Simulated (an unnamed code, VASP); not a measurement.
# Cross-check of TePt between VASP and the unnamed code, part 2 of 2

Aim: how closely do two programs agree when they are given the same cell, functional and k mesh?  The cell comes out of the VASP series on this material, whose earlier steps may have relaxed, scaled or displaced it; both programs get it as it stands.

VASP 6.6.1 and the unnamed code.

So far: Set-up; VASP: relaxation of cell and atoms, PBEsol.

## Step 3: unnamed code: relaxation of cell and atoms, PBEsol

Level of this step: the unnamed code beside VASP: Kohn-Sham DFT, plane waves, PBEsol (unnamed code).

The unnamed code runs on its default PAW (the set named soft_2) files.

The same cell, functional, mesh and smearing now go to the unnamed code, which takes its cutoff from its data sets.

input.yaml

```yaml
crystal:
  lattice:
    - [1.9783900835, 1.1422240473, 6.637855232]
    - [-1.9783900835, 1.1422240473, 6.637855232]
    - [0.0, -2.2844480945, 6.637855232]
  atoms:
    - { symbol: Pt, position: [0.6301360531, 0.6301360531, 0.6301360531] }
    - { symbol: Pt, position: [0.3698639469, 0.3698639469, 0.3698639469] }
    - { symbol: Te, position: [0.9015451519, 0.9015451519, 0.9015451519] }
    - { symbol: Te, position: [0.0984548481, 0.0984548481, 0.0984548481] }
hamiltonian:
  xc: pbesol
  pseudopotentials: { kind: paw }
kpoints:
  mp_grid: { grid: [10, 10, 10] }
scf:
  occupations: { method: methfessel_paxton, width: 0.15 }
relax:
  f_tol: 0.01
  max_steps: 60
  cell: { stress_tol: 0.05 }
output:
  forces: true
  stress: true
  write_density: true
  write_potential: true
  elf: true
  volumetric_format: npy
```

Command:

```sh
> dft run input.yaml --threads 4 --pin off --max-ram 9216MiB --backend cpu --events-out ev --progress --plain --runs-dir out
```

Numbers of over 12 decimals in the logs are rounded to 6 here.

Output:

```text
basis.fft_grid_basis auto: the FFT boxes are laid along the combinations [[1, -1, 0], [0, 1, 0], [0, -1, 1]] of the cell's own vectors, 3.957, 7.020 and 3.957 Å long. The dense box has 27×48×27 points. Along the cell's own vectors, as sized, it would have 48×48×48, 3.16 times as many. Of the 12 symmetry operations that the crystal satisfies within crystal.symmetry.tolerance (time reversal apart; of a slab, those that [...]
Engine: dft, aarch64-unknown-linux-gnu
Pseudopotentials: kind: paw
Pseudopotential: Pt, paw, valence charge 18, recommended cutoff 420 eV (normal), Pt.paw
Pseudopotential: Te, paw, valence charge 16, recommended cutoff 420 eV (normal), Te.paw
Functional definition: PBEsol
  exchange = pbesol_x
  correlation = pbesol_c
Crystal: 4 atoms, lattice volume = 90.000 Å³
Basis set: ecut = 420 eV, 1763 PW (Γ), FFT grids on a1−a2, a2, −a2+a3, exchange–correlation on 54×96×54 points (8 copies of the dense FFT grid, shifted against one another)
Bands: 41, of which v1, the nominal top of the filled ones, is band 34 counted from 1 (33 counted from 0)
Symmetry: 12 space group operations
Space group: R-3m (ITA 166), of the structure as read, at distance tolerance 4.5e-5 Å
k-points: 116 of 1000
Non-local potential: Pt, projectors of the file, l = 0: 3, l = 1: 2, l = 2: 2, l = 3: 1
Non-local potential: Te, projectors of the file, l = 0: 2, l = 1: 2, l = 2: 2, l = 3: 2
PAW form: soft (Blöchl's): semilocal exchange-correlation on the pseudo side does not see the compensation charge
PAW frozen core: Pt, regenerated for the run's functional, and the local potential with it (the file was generated under x = pbe(κ = 0.804, μ = 0.219515), c = pbe(β = 0.066725))
PAW frozen core: Te, regenerated for the run's functional, and the local potential with it (the file was generated under x = pbe(κ = 0.804, μ = 0.219515), c = pbe(β = 0.066725))
PAW one-centre angular grid: Pt, 590 points (default); XC on 64 Gauss nodes
PAW one-centre angular grid: Te, 590 points (default); XC on 64 Gauss nodes
Initial density: superposition of atomic densities (neutral atoms: chi_scale 0, normalization atom), corrected by the library's trained network
Initial wavefunctions: pseudopotential atomic-orbital guess
Functional: x = pbesol(κ = 0.804, μ = 0.123457), c = pbesol(β = 0.046)
SCF iter   1: F=—  HF=-38572.020754 eV  |F-HF|=—  |Δ(HF+E_count)|=         —  Δρ=5.07e-3  dr2=2.17e-2  ethr=1.77e-3  ⟨swp⟩=6.5  Hψ=18857  notcnv=0  defer=1
preconditioner: auto → LDOS  [metal: Δε(μ)=0.015 eV  Ē_g=8.785 eV  σ=0.150 eV  W_gap=0.08  n_scr=28 (ndim 8)  ℏωp=22.1 eV  f_vac=0.019  D(μ)=1.90/eV (n_scr^D=16)  β→1.0]
SCF iter   2: F=—  HF=-38572.020113 eV  |F-HF|=—  |Δ(HF+E_count)|=   6.41e-4  S|Δr|=    0.00e0  Δρ=3.33e-3  dr2=1.28e-2  ethr=3.19e-5  ⟨swp⟩=2.0  Hψ=8851  notcnv=0  defer=18
SCF iter   3: F=—  HF=-38572.016053 eV  |F-HF|=—  |Δ(HF+E_count)|=   4.06e-3  S|Δr|=    0.00e0  Δρ=8.34e-4  dr2=8.87e-4  ethr=1.89e-5  ⟨swp⟩=2.0  Hψ=7521  notcnv=0  defer=18
SCF iter   4: F=—  HF=-38572.015827 eV  |F-HF|=—  |Δ(HF+E_count)|=   2.26e-4  S|Δr|=    0.00e0  Δρ=1.62e-4  dr2=3.22e-5  ethr=1.30e-6  ⟨swp⟩=2.0  Hψ=7518  notcnv=0  defer=18
SCF iter   5: F=—  HF=-38572.015818 eV  |F-HF|=—  |Δ(HF+E_count)|=   8.98e-6  S|Δr|=    0.00e0  Δρ=4.93e-5  dr2=2.52e-6  ethr=4.73e-8  ⟨swp⟩=2.0  Hψ=7528  notcnv=0  defer=18
SCF iter   6: F=-38572.015817 eV  HF=-38572.015817 eV  |F-HF|=7.17e-9  |Δ(HF+E_count)|=   4.99e-7  S|Δr|=    0.00e0  Δρ=1.37e-5  dr2=9.18e-8  ethr=1.47e-10  ⟨swp⟩=7.7  Hψ=33504  notcnv=0
SCF 1 converged in 6 iterations: F = -38572.015817 eV  dr2 = 9.18e-8
  greatest PAW one-centre occupation: 1.000 electrons in one spin orbital (limit 2), on the Pt atom at site 1 (counted from 0), in its partial waves of l = 0
relax step   1: F+E_penalty+E_count = -38572.01581735 eV  Δ(F+E_penalty+E_count) = +0.000e0 eV  max|allowed force component| = 1.157e-2 eV/Å  Δτ_max = 0.0000 Å  P = +0.120 GPa  Ω = 90.000 Å³  (6 SCF iters, dr2 threshold 1.00e-7 eV, accepted)
[...]
relax step   2: F+E_penalty+E_count = -38572.01570445 eV  Δ(F+E_penalty+E_count) = +1.129e-4 eV  max|allowed force component| = 2.283e-2 eV/Å  Δτ_max = 0.0014 Å  P = -0.201 GPa  Ω = 90.173 Å³  energy of the carried Pulay correction = -4.834e-5 eV  (4 SCF iters, dr2 threshold 4.67e-8 eV, rejected (line search))
[...]
relax step   3: F+E_penalty+E_count = -38572.01582569 eV  Δ(F+E_penalty+E_count) = -8.342e-6 eV  max|allowed force component| = 2.474e-3 eV/Å  Δτ_max = 0.0002 Å  P = +0.006 GPa  Ω = 90.081 Å³  energy of the carried Pulay correction = -2.263e-5 eV  (7 SCF iters, accepted)
[...]
relax step   4: F+E_penalty+E_count = -38572.01585134 eV  Δ(F+E_penalty+E_count) = -2.565e-5 eV  max|allowed force component| = 2.473e-3 eV/Å  Δτ_max = 0.0000 Å  P = +0.006 GPa  Ω = 90.081 Å³  stress off target by 8.41e-3 GPa  SCF on the basis re-selected at this cell (its energy is not comparable with the rows above)  (4 SCF iters)
basis re-selected at this cell: Δ(F+E_penalty+E_count) = -2.565e-5 eV, ΔP = -0.000 GPa vs the last step (what re-selecting the basis moved, of the pressure what is left beyond the Pulay correction that the steps carried, after the strain that the cell walked since its last selection, with what the two solves' SCF thresholds leave and, on support functions, any second-order correction that the steps lacked; it is no m [...]
SCF converged after 4 iterations
Stability not checked: this state was not tested for a lower state beside it, because cold or Methfessel-Paxton smearing, or corrected tetrahedra, fill the levels in a way that the test cannot read (fill_not_monotonic; see scf.lower_state_search)
Free energy (F): -38572.015851 eV
Harris-Foulkes:  -38572.015851 eV  (|F-HF|=0.00e0)
Internal energy: -38572.015548 eV  (E = F + TS)
E sigma→0 (E₀):  -38572.015776 eV
Entropy (-TS):   -0.000303 eV (-0.076 meV/atom)
Fermi energy:    14.539676 eV
--- Per-component energies (eV) ---
  E_band       = -926.899004
  E_kinetic    = 1642.119906
  E_local      = -6953.011287  (includes V_loc(G=0)·N_el)
  E_nonlocal   = -210.129408
  E_hartree    = 3377.626237
  E_xc         = -769.280347
  E_vxc        = -815.672268  (∫ρ·V_xc dr)
  E_paw        = -27803.718955  (= ΣΔE_a)
  E_vpaw       = -1345.458713  (= ΣTr[D̂ρ^β])
  E_aug_tail   = -0.000076  (compensation charges beyond the density's cutoff)
  E_ewald      = -7856.945211
  E_core_change = 1.323593  (= ΣΔE_core)
  E_smearing   = -0.000303  (= −TS)
  E_closure    = 0.000000  (closes the sum)
  Σ components = -38572.015851   (vs F -38572.015851, Δ=0.00e0)
--- Forces (eV/Å), atoms counted from 1 ---
  atom   1  Pt     0.00000000     0.00000000     0.00104259
  atom   2  Pt     0.00000000    -0.00000000    -0.00104259
  atom   3  Te     0.00000000    -0.00000000    -0.00247271
  atom   4  Te     0.00000000     0.00000000     0.00247271
  max |Σ_I F_I| component: 1.73e-18 eV/Å
--- Stress (GPa, compression-positive) ---
        0.008414       0.000000       0.000000
        0.000000       0.008414      -0.000000
        0.000000      -0.000000       0.000474
  P = ⅓ Tr σ = 0.0058 GPa (0.058 kbar)
--- Band table (eV; the first three rows and the last of 116) ---
  k-point 0: bands = [... 30 lower, 12.8129, 15.1833, 15.1833, 15.4042, 15.7633, 17.4047, 17.4047, 19.1375, ... 3 higher]
  k-point 1: bands = [... 30 lower, 12.8715, 14.1901, 15.1289, 15.7133, 16.4111, 16.6678, 17.1259, 19.5923, ... 3 higher]
  k-point 2: bands = [... 30 lower, 12.8121, 13.2175, 14.7375, 14.9903, 15.9312, 16.5111, 17.5090, 19.3969, ... 3 higher]
  k-point 115: bands = [... 30 lower, 12.8642, 12.8806, 15.7750, 15.7750, 16.4650, 16.4650, 18.0617, 19.0876, ... 3 higher]
--- Relaxed structure (3 steps of the walk, 2 accepted, 1 SCFs on fresh bases) ---
  F+E_penalty+E_count = -38572.01585134 eV   max|allowed force component| = 2.473e-3 eV/Å   (the final SCF, on the basis selected at the relaxed cell)
  cell:  # Å, volume = 90.0809 Å³
    - [1.979115, 1.142642, 6.638965]
    - [-1.979115, 1.142642, 6.638965]
    - [0, -2.285285, 6.638965]
  atoms:
    - { symbol: Pt, position: [0.630144, 0.630144, 0.630144] }
    - { symbol: Pt, position: [0.369856, 0.369856, 0.369856] }
    - { symbol: Te, position: [0.901558, 0.901558, 0.901558] }
    - { symbol: Te, position: [0.098442, 0.098442, 0.098442] }
```

It took 38 s on 4 threads of Arm Neoverse N1, shared host; peak memory 0.63 GiB; 2.5 min of CPU time.

## Step 4: Side by side

Known differences besides the PAW data sets themselves: both relaxations stop at a tolerance, which leaves soft axes loose, and VASP keeps its plane-wave basis; the data sets hold 68 valence electrons in the unnamed code (default PAW (the set named soft_2) files) and 32 in VASP; the cutoff is 420 eV in the unnamed code and 450 eV in VASP; the unnamed code makes its cores anew for this functional, VASP keeps those of its PBE data sets; the unnamed code adds a Pulay correction to the stress that steers its cell, VASP none. Total energies have different zeros and are not compared.

Compared:

| quantity | unnamed code | VASP | difference |
| --- | --- | --- | --- |
| volume (Å³) | 90.08 | 90.00 | +0.09 % |
| edge a after relaxation, in the typed setting (Å) | 7.021 | 7.020 | +0.02 % |

The walks stopped with 0.01 GPa left in the unnamed code and 0.01 GPa in VASP; each walk ends within a tolerance, so the volume difference is uncertain by about these residues over the bulk modulus, most in soft cells.

## Step 5: Summary of results

```json
{"difference in volume (relaxation of cell and atoms, PBEsol)": "0.090 %"}
```

The difference in volume is 0.090 % (relaxation of cell and atoms, PBEsol), within the 1.2 % picked in this series as the mark of a large difference, as far as the stopping tolerances let one tell. How closely two codes agree says nothing of how well the functional describes the real material.

[Lines on the potential files, build, host, timing and source positions are cut from VASP's logs without a mark.]

[Logs are printed without paths, hosts, clocks, repeated set-up lines and the standing remarks that a program may print on its own settings, such as how far it seeks lower states.]

[Hosts, paths, dates, database ids (printed as entryN), source tags and the programs' standing remarks are cut or masked in the printed files.]
